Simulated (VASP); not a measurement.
## BaAlGeH: electric field gradients with PBE

The system is BaAlGeH.

```
CELL_PARAMETERS angstrom
4.34484 0.00000 0.00000
-2.17242 3.76274 0.00000
0.00000 0.00000 5.21606
ATOMIC_POSITIONS crystal
Ba 0.00000 0.00000 0.00000
Al 0.66667 0.33333 0.53950
Ge 0.33333 0.66667 0.45510
H 0.66667 0.33333 0.87030
```

```
Program                : VASP 6.6.1
Task                   : electric field gradients
Functional             : PBE
Potentials or basis    : VASP PAW PBE potentials, release 64 (Ba_sv, Al, Ge_d, H)
Cutoff                 : 520 eV
k mesh                 : 8 × 8 × 6
Occupations            : fermi-dirac, width 0.02 eV
Spin                   : no spin polarisation
Dipole correction      : no
Further INCAR settings : ALGO = Normal; EDIFF = 1e-08; NBANDS = 22
```

```json
{"Pressure": "1.3 GPa", "Largest force": "0.071 eV/Å", "Band gap on the k mesh": "0.83 eV, indirect (least direct gap 1.25 eV)"}
```

Forces on the atoms (eV/Å):
```
Ba   0.000  0.000  0.004
Al   0.000  0.000 -0.038
Ge   0.000  0.000 -0.037
H    0.000  0.000  0.071
```

Stress tensor (GPa, compression positive):
```
1.39 0.00 0.00
0.00 1.39 0.00
0.00 0.00 1.08
```

Levels at points of the mesh, in eV from the valence-band top:
| k point | band 12 | band 13 | band 14 | band 15 | band 16 | band 17 |
| --- | --- | --- | --- | --- | --- | --- |
| (0.00, 0.00, 0.00) | -0.74 | -0.41 | -0.41 | 1.17 | 3.37 | 3.37 |
| (0.50, 0.00, 0.00) | -3.07 | -1.08 | -0.49 | 0.83 | 2.43 | 3.09 |
| (0.00, 0.00, 0.50) | -0.03 | -0.03 | 0.00 | 1.39 | 1.98 | 1.98 |
| (0.50, 0.00, 0.50) | -3.27 | -1.59 | -0.77 | 1.73 | 3.56 | 4.16 |

Electric field gradients, principal values (V/Å²):
```csv
atom,Vxx,Vyy,Vzz
1 Ba,-18.949,-18.949,37.898
2 Al,-3.771,-3.772,7.543
3 Ge,16.854,16.855,-33.710
4 H,-2.456,-2.456,4.912
```

Run time: 61 s on 1 thread of Intel(R) Xeon(R) Platinum 8488C (Sapphire Rapids) (shared host), peak memory 0.26 GiB.

Caveat: spin-orbit coupling is left out, which moves the levels of the heavy elements. A k mesh can miss the band edges.
